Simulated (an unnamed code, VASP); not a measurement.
**ClF3 (P2_1/c) in two plane-wave programs**

One calculation is typed for both programs; each brings its own data sets. How far apart do they land? Of the first pair: The structure shown is the start of the unnamed-code relaxation below; VASP solves that cell, so the two are compared at the walk's first step.

Program: the unnamed code. Level of theory: plane waves, with VASP 6.6.1 beside it; PBEsol. Results are calculated unless marked as measured.

### Step 1. The starting structure

Symmetry: P2_1/c, No. 14, monoclinic system. Conventional cell: a = 7.720 Å, b = 4.255 Å, c = 15.057 Å, α = 90.00°, β = 96.11°, γ = 90.00°. Nearest to Cl lie 3 F at 1.62 to 1.80 Å. Cl has 3 F at 1.61 to 1.82 Å nearest. F has 1 Cl at 1.82 Å nearest. Nearest to F lie 1 Cl at 1.70 Å. Nearest to F lie 1 Cl at 1.71 Å. Nearest to F lie 1 Cl at 1.61 Å. Farther neighbours and most contacts between anions are not listed.

### Step 2. The unnamed code: relaxation, PBEsol

The unnamed code runs on its default PAW (the set named soft_2) files.

The two programs are compared at the cell with which this relaxation starts, whose forces are those of its first step.

Contents of input.yaml:

```yaml
crystal:
  lattice:
    - [7.7200765, 0.0, 0.0]
    - [0.0, 4.2546498, 0.0]
    - [-1.6036603, 0.0, 14.97107]
  atoms:
    - { symbol: Cl, position: [0.78466244, 0.07184352, 0.58004172] }
    - { symbol: Cl, position: [0.3840529, 0.00572717, 0.13200002] }
    - { symbol: Cl, position: [0.3840529, 0.49427283, 0.63200002] }
    - { symbol: Cl, position: [0.6159471, 0.50572717, 0.36799998] }
    - { symbol: Cl, position: [0.21533756, 0.92815648, 0.41995828] }
    - { symbol: Cl, position: [0.21533756, 0.57184352, 0.91995828] }
    - { symbol: Cl, position: [0.6159471, 0.99427283, 0.86799998] }
    - { symbol: Cl, position: [0.78466244, 0.42815648, 0.08004172] }
    - { symbol: F, position: [0.59441782, 0.30249035, 0.94974407] }
    - { symbol: F, position: [0.64705616, 0.71306677, 0.79140724] }
    - { symbol: F, position: [0.12236365, 0.27445356, 0.97508662] }
    - { symbol: F, position: [0.64705616, 0.78693323, 0.29140724] }
    - { symbol: F, position: [0.18219004, 0.59498772, 0.63017569] }
    - { symbol: F, position: [0.08970513, 0.01062149, 0.3301787] }
    - { symbol: F, position: [0.91029487, 0.98937851, 0.6698213] }
    - { symbol: F, position: [0.87763635, 0.77445356, 0.52491338] }
    - { symbol: F, position: [0.59441782, 0.19750965, 0.44974407] }
    - { symbol: F, position: [0.87763635, 0.72554644, 0.02491338] }
    - { symbol: F, position: [0.81780996, 0.40501228, 0.36982431] }
    - { symbol: F, position: [0.69138602, 0.37798555, 0.64293349] }
    - { symbol: F, position: [0.18219004, 0.90501228, 0.13017569] }
    - { symbol: F, position: [0.35294384, 0.28693323, 0.20859276] }
    - { symbol: F, position: [0.30861398, 0.87798555, 0.85706651] }
    - { symbol: F, position: [0.08970513, 0.48937851, 0.8301787] }
    - { symbol: F, position: [0.30861398, 0.62201445, 0.35706651] }
    - { symbol: F, position: [0.12236365, 0.22554644, 0.47508662] }
    - { symbol: F, position: [0.69138602, 0.12201445, 0.14293349] }
    - { symbol: F, position: [0.40558218, 0.80249035, 0.55025593] }
    - { symbol: F, position: [0.40558218, 0.69750965, 0.05025593] }
    - { symbol: F, position: [0.91029487, 0.51062149, 0.1698213] }
    - { symbol: F, position: [0.35294384, 0.21306677, 0.70859276] }
    - { symbol: F, position: [0.81780996, 0.09498772, 0.86982431] }
basis:
  ecutwfc: 420
  xc_grid: 2
hamiltonian:
  xc: pbesol
kpoints:
  mp_grid: { grid: [4, 6, 2] }
scf:
  occupations: { method: fermi_dirac, width: 0.01 }
  max_iter: 150
output:
  forces: true
  stress: true
relax:
  f_tol: 0.01
  max_steps: 60
  cell: {}
checkpoint:
  write: "../pbesol.run"
  compress: false
  write_wavefunctions: false
  write_every: 100000
```

Started as:

```
$ dft run input.yaml --threads 4 --pin off --max-ram 6594MiB --backend cpu --events-out ev --progress --plain --runs-dir out
```

Numbers of over 12 decimals in the logs are rounded to 6 here.

The log of the run:

```text
Engine: dft, aarch64-unknown-linux-gnu
Pseudopotentials: kind: paw
Pseudopotential: Cl, paw, valence charge 7, recommended cutoff 420 eV (normal), Cl.paw
Pseudopotential: F, paw, valence charge 7, recommended cutoff 420 eV (normal), F.paw
Functional definition: PBEsol
  exchange = pbesol_x
  correlation = pbesol_c
Crystal: 32 atoms, lattice volume = 491.743 Å³
Basis set: ecut = 420 eV, 9581 PW (Γ), exchange–correlation on 108×60×216 points (8 copies of the dense FFT grid, shifted against one another)
Bands: 144, of which v1, the nominal top of the filled ones, is band 112 counted from 1 (111 counted from 0)
Symmetry: 4 space group operations
Space group: P21/c (ITA 14), of the structure as read, at distance tolerance 7.9e-5 Å
k-points: 24 of 48
Non-local potential: Cl, projectors of the file, l = 0: 2, l = 1: 2, l = 2: 2
Non-local potential: F, projectors of the file, l = 0: 2, l = 1: 2, l = 2: 1
PAW form: soft (Blöchl's): semilocal exchange-correlation on the pseudo side does not see the compensation charge
PAW frozen core: Cl, regenerated for the run's functional, and the local potential with it (the file was generated under x = pbe(κ = 0.804, μ = 0.219515), c = pbe(β = 0.066725))
PAW frozen core: F, regenerated for the run's functional, and the local potential with it (the file was generated under x = pbe(κ = 0.804, μ = 0.219515), c = pbe(β = 0.066725))
PAW one-centre angular grid: Cl, 110 points (default); XC on 64 Gauss nodes
PAW one-centre angular grid: F, 110 points (default); XC on 64 Gauss nodes
Initial density: superposition of atomic densities (neutral atoms: chi_scale 0, normalization atom), corrected by the library's trained network
Initial wavefunctions: pseudopotential atomic-orbital guess
Functional: x = pbesol(κ = 0.804, μ = 0.123457), c = pbesol(β = 0.046)
SCF iter   1: F=—  HF=-27652.430381 eV  |F-HF|=—  |Δ(HF+E_count)|=         —  Δρ=1.17e-2  dr2=4.15e-1  ethr=1.77e-3  ⟨swp⟩=6.4  Hψ=14763  notcnv=0  defer=122
preconditioner: auto → Resta (q_TF=auto, 2.393 Å⁻¹)  ε∞=3.5  [insulator: Δε(μ)=2.708 eV  Ē_g=15.918 eV  σ=0.010 eV  W_gap=1.00  n_scr=114 (ndim 8)  ℏωp=25.1 eV  f_vac=0.211  D(μ)=0.00/eV (n_scr^D=0)  ε∞_Penn≈3.5]
SCF iter   2: F=—  HF=-27652.333604 eV  |F-HF|=—  |Δ(HF+E_count)|=   9.68e-2  Δρ=3.44e-3  dr2=3.66e-2  ethr=1.85e-4  ⟨swp⟩=2.6  Hψ=6506  notcnv=0  defer=576
SCF iter   3: F=—  HF=-27652.329878 eV  |F-HF|=—  |Δ(HF+E_count)|=   3.73e-3  Δρ=1.48e-3  dr2=8.17e-3  ethr=1.63e-5  ⟨swp⟩=2.0  Hψ=4992  notcnv=0  defer=576
SCF iter   4: F=—  HF=-27652.332028 eV  |F-HF|=—  |Δ(HF+E_count)|=   2.15e-3  Δρ=8.60e-4  dr2=2.95e-3  ethr=3.65e-6  ⟨swp⟩=2.2  Hψ=4747  notcnv=0  defer=576
SCF iter   5: F=—  HF=-27652.331958 eV  |F-HF|=—  |Δ(HF+E_count)|=   6.95e-5  Δρ=2.34e-4  dr2=3.73e-4  ethr=1.32e-6  ⟨swp⟩=2.0  Hψ=5164  notcnv=0  defer=576
SCF iter   6: F=—  HF=-27652.332175 eV  |F-HF|=—  |Δ(HF+E_count)|=   2.16e-4  Δρ=7.05e-5  dr2=3.41e-5  ethr=1.67e-7  ⟨swp⟩=2.0  Hψ=4407  notcnv=0  defer=576
SCF iter   7: F=—  HF=-27652.332778 eV  |F-HF|=—  |Δ(HF+E_count)|=   6.03e-4  Δρ=5.83e-5  dr2=1.18e-5  ethr=1.52e-8  ⟨swp⟩=2.0  Hψ=5376  notcnv=0  defer=576
SCF iter   8: F=—  HF=-27652.332780 eV  |F-HF|=—  |Δ(HF+E_count)|=   1.48e-6  Δρ=1.10e-5  dr2=5.23e-7  ethr=5.28e-9  ⟨swp⟩=2.0  Hψ=5351  notcnv=0  defer=576
SCF iter   9: F=—  HF=-27652.332780 eV  |F-HF|=—  |Δ(HF+E_count)|=   8.05e-7  Δρ=5.33e-6  dr2=1.24e-7  ethr=4.46e-11  ⟨swp⟩=4.0  Hψ=10828  notcnv=0
SCF iter  10: F=-27652.332780 eV  HF=-27652.332780 eV  |F-HF|=2.63e-8  |Δ(HF+E_count)|=   9.18e-8  Δρ=4.28e-6  dr2=6.76e-8  ethr=4.46e-11  ⟨swp⟩=3.0  Hψ=8929  notcnv=0
SCF 1 converged in 10 iterations: F = -27652.332780 eV  dr2 = 6.76e-8
  greatest PAW one-centre occupation: 0.938 electrons in one spin orbital (limit 2), on the F atom at site 31 (counted from 0), in its partial waves of l = 0
relax step   1: F+E_penalty+E_count = -27652.33278041 eV  Δ(F+E_penalty+E_count) = +0.000e0 eV  max|allowed force component| = 1.848e-1 eV/Å  Δτ_max = 0.0000 Å  P = +0.830 GPa  Ω = 491.743 Å³  (10 SCF iters, dr2 threshold 1.00e-7 eV, accepted)
[...]
relax step  38: F+E_penalty+E_count = -27652.78736979 eV  Δ(F+E_penalty+E_count) = +2.562e-2 eV  max|allowed force component| = 5.624e-3 eV/Å  Δτ_max = 0.0214 Å  P = -0.004 GPa  Ω = 588.865 Å³  energy of the carried Pulay correction = -2.712e-2 eV  (9 SCF iters, dr2 threshold 1.97e-8 eV, accepted)
[...]
relax step  39: F+E_penalty+E_count = -27652.81574382 eV  Δ(F+E_penalty+E_count) = -2.837e-2 eV  max|allowed force component| = 5.797e-3 eV/Å  Δτ_max = 0.0000 Å  P = +0.020 GPa  Ω = 588.865 Å³  stress off target by 4.53e-2 GPa  SCF on the basis re-selected at this cell (its energy is not comparable with the rows above)  (6 SCF iters)
basis re-selected at this cell: Δ(F+E_penalty+E_count) = -2.837e-2 eV, ΔP = +0.024 GPa vs the last step (what re-selecting the basis moved, of the pressure what is left beyond the Pulay correction that the steps carried, after the strain that the cell walked since its last selection, with what the two solves' SCF thresholds leave and, on support functions, any second-order correction that the steps lacked; it is no m [...]
SCF converged after 6 iterations
Free energy (F): -27652.815744 eV
Harris-Foulkes:  -27652.815744 eV  (|F-HF|=4.19e-9)
Internal energy: -27652.815744 eV  (E = F + TS)
E sigma→0 (E₀):  -27652.815744 eV
Fermi energy:    0.310251 eV
--- Per-component energies (eV) ---
  E_band       = -2160.104374
  E_kinetic    = 6170.404952
  E_local      = -21583.643899  (includes V_loc(G=0)·N_el)
  E_nonlocal   = 2004.268067
  E_hartree    = 8071.362226
  E_xc         = -2707.517764
  E_vxc        = -3367.371229  (∫ρ·V_xc dr)
  E_paw        = -9753.962363  (= ΣΔE_a)
  E_vpaw       = -1526.536680  (= ΣTr[D̂ρ^β])
  E_aug_tail   = 0.048618  (compensation charges beyond the density's cutoff)
  E_ewald      = -9855.421659
  E_core_change = 1.646080  (= ΣΔE_core)
  E_smearing   = -0.000000  (= −TS)
  E_closure    = 0.000000  (closes the sum)
  Σ components = -27652.815744   (vs F -27652.815744, Δ=0.00e0)
--- Forces (eV/Å), atoms counted from 1 ---
  atom   1  Cl    -0.00034297     0.00323818     0.00535916
  atom   2  Cl     0.00579741    -0.00270776    -0.00430171
  atom   3  Cl     0.00579741     0.00270776    -0.00430171
  atom   4  Cl    -0.00579741    -0.00270776     0.00430171
  atom   5  Cl     0.00034297    -0.00323818    -0.00535916
  atom   6  Cl     0.00034297     0.00323818    -0.00535916
  atom   7  Cl    -0.00579741     0.00270776     0.00430171
  atom   8  Cl    -0.00034297    -0.00323818     0.00535916
  atom   9  F     -0.00041434    -0.00112266    -0.00156038
  atom  10  F      0.00133389    -0.00103947    -0.00178909
  atom  11  F      0.00013352     0.00017334     0.00010467
  atom  12  F      0.00133389     0.00103947    -0.00178909
  atom  13  F     -0.00160292    -0.00018332     0.00042995
  atom  14  F      0.00193823    -0.00083815     0.00472994
  atom  15  F     -0.00193823     0.00083815    -0.00472994
  atom  16  F     -0.00013352     0.00017334    -0.00010467
  atom  17  F     -0.00041434     0.00112266    -0.00156038
  atom  18  F     -0.00013352    -0.00017334    -0.00010467
  atom  19  F      0.00160292     0.00018332    -0.00042995
  atom  20  F      0.00144769    -0.00368296    -0.00004940
  atom  21  F     -0.00160292     0.00018332     0.00042995
  atom  22  F     -0.00133389     0.00103947     0.00178909
  atom  23  F     -0.00144769    -0.00368296     0.00004940
  atom  24  F      0.00193823     0.00083815     0.00472994
  atom  25  F     -0.00144769     0.00368296     0.00004940
  atom  26  F      0.00013352    -0.00017334     0.00010467
  atom  27  F      0.00144769     0.00368296    -0.00004940
  atom  28  F      0.00041434    -0.00112266     0.00156038
  atom  29  F      0.00041434     0.00112266     0.00156038
  atom  30  F     -0.00193823    -0.00083815    -0.00472994
  atom  31  F     -0.00133389    -0.00103947     0.00178909
  atom  32  F      0.00160292    -0.00018332    -0.00042995
  max |Σ_I F_I| component: 8.67e-19 eV/Å
--- Stress (GPa, compression-positive) ---
        0.030486      -0.000000      -0.023067
       -0.000000       0.019512       0.000000
       -0.023067       0.000000       0.009371
  P = ⅓ Tr σ = 0.0198 GPa (0.198 kbar)
--- Relaxed structure (34 steps of the walk, 32 accepted, 5 SCFs on fresh bases) ---
  F+E_penalty+E_count = -27652.81574382 eV   max|allowed force component| = 5.797e-3 eV/Å   (the final SCF, on the basis selected at the relaxed cell)
  cell:  # Å, volume = 588.8648 Å³
    - [8.282145, -2.175703799793436e-17, -0.097985]
    - [-1.1990629544474565e-17, 4.553186, 4.081076273006731e-17]
    - [-1.910433, 1.4812257454366976e-16, 15.638155]
  atoms:
    - { symbol: Cl, position: [0.746862, 0.212866, 0.609839] }
    - { symbol: Cl, position: [0.344832, 0.00113822, 0.100917] }
    - { symbol: Cl, position: [0.344832, 0.498862, 0.600917] }
    - { symbol: Cl, position: [0.655168, 0.501138, 0.399083] }
    - { symbol: Cl, position: [0.253138, 0.787134, 0.390161] }
    - { symbol: Cl, position: [0.253138, 0.712866, 0.890161] }
    - { symbol: Cl, position: [0.655168, 0.998862, 0.899083] }
    - { symbol: Cl, position: [0.746862, 0.287134, 0.109839] }
    - { symbol: F, position: [0.672419, 0.332386, 0.984097] }
    - { symbol: F, position: [0.636316, 0.735985, 0.825296] }
    - { symbol: F, position: [0.118089, 0.449491, 0.899186] }
    - { symbol: F, position: [0.636316, 0.764015, 0.325296] }
    - { symbol: F, position: [0.142697, 0.471885, 0.587456] }
    - { symbol: F, position: [0.194891, -0.244255, 0.285286] }
    - { symbol: F, position: [0.805109, 1.244255, 0.714714] }
    - { symbol: F, position: [0.881911, 0.949491, 0.600814] }
    - { symbol: F, position: [0.672419, 0.167614, 0.484097] }
    - { symbol: F, position: [0.881911, 0.550509, 0.100814] }
    - { symbol: F, position: [0.857303, 0.528115, 0.412544] }
    - { symbol: F, position: [0.587410, 0.545501, 0.618077] }
    - { symbol: F, position: [0.142697, 1.028115, 0.087456] }
    - { symbol: F, position: [0.363684, 0.264015, 0.174704] }
    - { symbol: F, position: [0.412590, 1.045501, 0.881923] }
    - { symbol: F, position: [0.194891, 0.744255, 0.785286] }
    - { symbol: F, position: [0.412590, 0.454499, 0.381923] }
    - { symbol: F, position: [0.118089, 0.050509, 0.399186] }
    - { symbol: F, position: [0.587410, -0.045501, 0.118077] }
    - { symbol: F, position: [0.327581, 0.832386, 0.515903] }
    - { symbol: F, position: [0.327581, 0.667614, 0.015903] }
    - { symbol: F, position: [0.805109, 0.255745, 0.214714] }
    - { symbol: F, position: [0.363684, 0.235985, 0.674704] }
    - { symbol: F, position: [0.857303, -0.028115, 0.912544] }
```

Wall time 25 min (4 threads of Arm Neoverse V1, shared host); peak memory 2.6 GiB.

### Step 3. VASP: single point, PBEsol, start cell, pair 1

The same cell, functional, mesh and smearing now go to VASP, with its own data sets.

Lines of VASP's logs that name or quote its potential files are left out.

Contents of INCAR:

```
SYSTEM = ClF3
PREC = Accurate
ENCUT = 520
EDIFF = 1E-06
NELM = 120
ISMEAR = -1
SIGMA = 0.01
LREAL = Auto
ALGO = Normal
GGA = PS
NBANDS = 136
LORBIT = 11
LWAVE = .FALSE.
LCHARG = .FALSE.
ISIF = 2
LASPH = .TRUE.
GGA_COMPAT = .FALSE.
EFERMI = MIDGAP
KPAR = 4
```

Contents of POSCAR:

```
ClF3
1.0
    7.7200770000      0.0000000000      0.0000000000
    0.0000000000      4.2546500000      0.0000000000
   -1.6036600000      0.0000000000     14.9710700000
Cl F
8 24
Direct
    0.7846623400      0.0718435124      0.5800417071
    0.3840529313      0.0057271456      0.1320000508
    0.3840528017      0.4942728544      0.6320000508
    0.6159470687      0.5057271456      0.3679999492
    0.2153375304      0.9281564876      0.4199582929
    0.2153375304      0.5718435124      0.9199582929
    0.6159470687      0.9942728544      0.8679999492
    0.7846623400      0.4281564876      0.0800417071
    0.5944177215      0.3024904516      0.9497440731
    0.6470561258      0.7130666447      0.7914072274
    0.1223635987      0.2744535978      0.9750866171
    0.6470561258      0.7869331202      0.2914072274
    0.1821899584      0.5949876018      0.6301756655
    0.0897051063      0.0106215552      0.3301786713
    0.9102947642      0.9893784448      0.6698213287
    0.8776362717      0.7744535978      0.5249133829
    0.5944177215      0.1975095484      0.4497440731
    0.8776362717      0.7255464022      0.0249133829
    0.8178099120      0.4050121632      0.3698243345
    0.6913859396      0.3779854982      0.6429334710
    0.1821899584      0.9050121632      0.1301756655
    0.3529438742      0.2869331202      0.2085927726
    0.3086139309      0.8779854982      0.8570665290
    0.0897051063      0.4893784448      0.8301786713
    0.3086139309      0.6220145018      0.3570665290
    0.1223635987      0.2255464022      0.4750866171
    0.6913859396      0.1220145018      0.1429334710
    0.4055821490      0.8024902166      0.5502559269
    0.4055821490      0.6975095484      0.0502559269
    0.9102947642      0.5106215552      0.1698213287
    0.3529437447      0.2130666447      0.7085927726
    0.8178099120      0.0949876018      0.8698243345
```

Contents of KPOINTS:

```
Automatic mesh
0
Gamma
4 6 2
0 0 0
```

The projector-augmented-wave data sets are Cl and F (PBE family, release 64).

Started as:

```
$ mpirun -np 4 vasp_std
```

The log of the run:

```text
[banner, memory and clock lines left out]
running    4 mpi-ranks, on    1 nodes
[...]
|                                                                             |
|               ----> ADVICE to this user running VASP <----                  |
|                                                                             |
|     You enforced a specific xc type in the INCAR file but a different       |
|     [... a line on the potential file left out ...]
|     I HOPE YOU KNOW WHAT YOU ARE DOING!                                     |
|                                                                             |

 LDA part: xc-table for (Slater+PW92), standard interpolation
 POSCAR, INCAR and KPOINTS ok, starting setup
[...]
entering main loop
       N       E                     dE             d eps       ncg     rms          rms(c)
DAV:   1     0.182344544302E+04    0.18234E+04   -0.12504E+05  6632   0.155E+03
DAV:   2     0.299751335148E+02   -0.17935E+04   -0.17456E+04  8064   0.372E+02
DAV:   3    -0.104074030037E+03   -0.13405E+03   -0.13225E+03  7464   0.107E+02
DAV:   4    -0.106105854324E+03   -0.20318E+01   -0.20241E+01  7232   0.143E+01
[...]
DAV:  15    -0.851488866986E+02    0.21610E-05   -0.25396E-05  7264   0.230E-02    0.352E-02
DAV:  16    -0.851488877181E+02   -0.10195E-05   -0.21449E-06  4040   0.596E-03    0.132E-02
DAV:  17    -0.851488881349E+02   -0.41674E-06   -0.80430E-07  3824   0.372E-03
   1 F= -.85148888E+02 E0= -.85148888E+02  d E =0.000000E+00
```

Hardware: 4 MPI ranks of AMD EPYC 7R43 (Zen 3), shared host.

From OUTCAR (step 3):

```text
  Total        2.0323675      2.3612643      2.1978628      0.0000000      0.0000000     -0.3183564
  in kB        6.6217764      7.6933745      7.1609864      0.0000000      0.0000000     -1.0372559
  external PRESSURE =       7.1587124 kB  Pullay stress =       0.0000000 kB

 POSITION                                       TOTAL-FORCE (eV/Angst)
 -----------------------------------------------------------------------------------
      5.12746      0.30567      8.68384        -0.147030      0.074393     -0.200757
      2.75324      0.02437      1.97618         0.211134      0.050365     -0.062643
      1.95140      2.10296      9.46172         0.211134     -0.050365     -0.062643
      4.16501      2.15169      5.50935        -0.211134      0.050365      0.062643
      0.98895      3.94898      6.28723         0.147030     -0.074393      0.200757
      0.18712      2.43299     13.77276         0.147030      0.074393      0.200757
      3.36318      4.23028     12.99489        -0.211134     -0.050365      0.062643
      5.92929      1.82166      1.19831        -0.147030     -0.074393     -0.200757
      3.06588      1.28699     14.21869         0.018580      0.026277      0.076010
      3.72618      3.03385     11.84821        -0.032414     -0.027748     -0.042385
     -0.61905      1.16770     14.59809        -0.007318     -0.022342      0.056615
      4.52801      3.34812      4.36268        -0.032414      0.027748     -0.042385
      0.39593      2.53146      9.43440        -0.164220      0.050743      0.012136
      0.16304      0.04519      4.94313        -0.087436      0.031079     -0.165756
[...]
-----------------------------------------------------------------------------------
    total drift:                                0.023214      0.009429      0.000100

  FREE ENERGIE OF THE ION-ELECTRON SYSTEM (eV)
  ---------------------------------------------------
  free  energy   TOTEN  =       -85.1488881349 eV

  energy  without entropy=      -85.1488881349  energy(sigma->0) =      -85.14888813

[... 3 further parts left out ...]
[key lines of the parts left out:]
E-fermi :  -0.0494
```

The run ends at a pressure of 0.72 GPa, with forces up to 0.26 eV/Å.

### Step 4. Differences

Known differences besides the potentials themselves: the cutoff is 420 eV in the unnamed code and 520 eV in VASP (PREC = Accurate, projectors in real space); the unnamed code makes its cores anew for this functional, VASP keeps those of its PBE data sets. Total energies have different zeros and are not compared.

Forces on 10 of the 32 atoms, those with the largest forces and the largest differences (eV/Å; atoms numbered as in POSCAR):

```csv
atom,"unnamed code x, y, z","VASP x, y, z"
Cl1,"-0.124, 0.049, -0.185","-0.147, 0.074, -0.201"
Cl2,"0.162, 0.054, -0.057","0.211, 0.050, -0.063"
Cl3,"0.162, -0.054, -0.057","0.211, -0.050, -0.063"
Cl4,"-0.162, 0.054, 0.057","-0.211, 0.050, 0.063"
Cl5,"0.124, -0.049, 0.185","0.147, -0.074, 0.201"
Cl6,"0.124, 0.049, 0.185","0.147, 0.074, 0.201"
Cl8,"-0.124, -0.049, -0.185","-0.147, -0.074, -0.201"
F11,"0.041, 0.058, 0.010","-0.007, -0.022, 0.057"
F16,"-0.041, 0.058, -0.010","0.007, -0.022, -0.057"
F26,"0.041, -0.058, 0.010","-0.007, 0.022, 0.057"
```

The forces differ by 40 meV/Å r.m.s., which is 42.2 % of the r.m.s. force of 0.095 eV/Å (both taken over all components).

(Continued in part 2 of 2.)

[Lines on the potential files, build, host, timing and source positions are cut from VASP's logs without a mark.]

[Logs are printed without paths, hosts, clocks, repeated set-up lines and the standing remarks that a program may print on its own settings, such as how far it seeks lower states.]

[Hosts, paths, dates, database ids (printed as entryN), source tags and the programs' standing remarks are cut or masked in the printed files.]

[VASP runs that did not converge can be left out without a line of their own.]
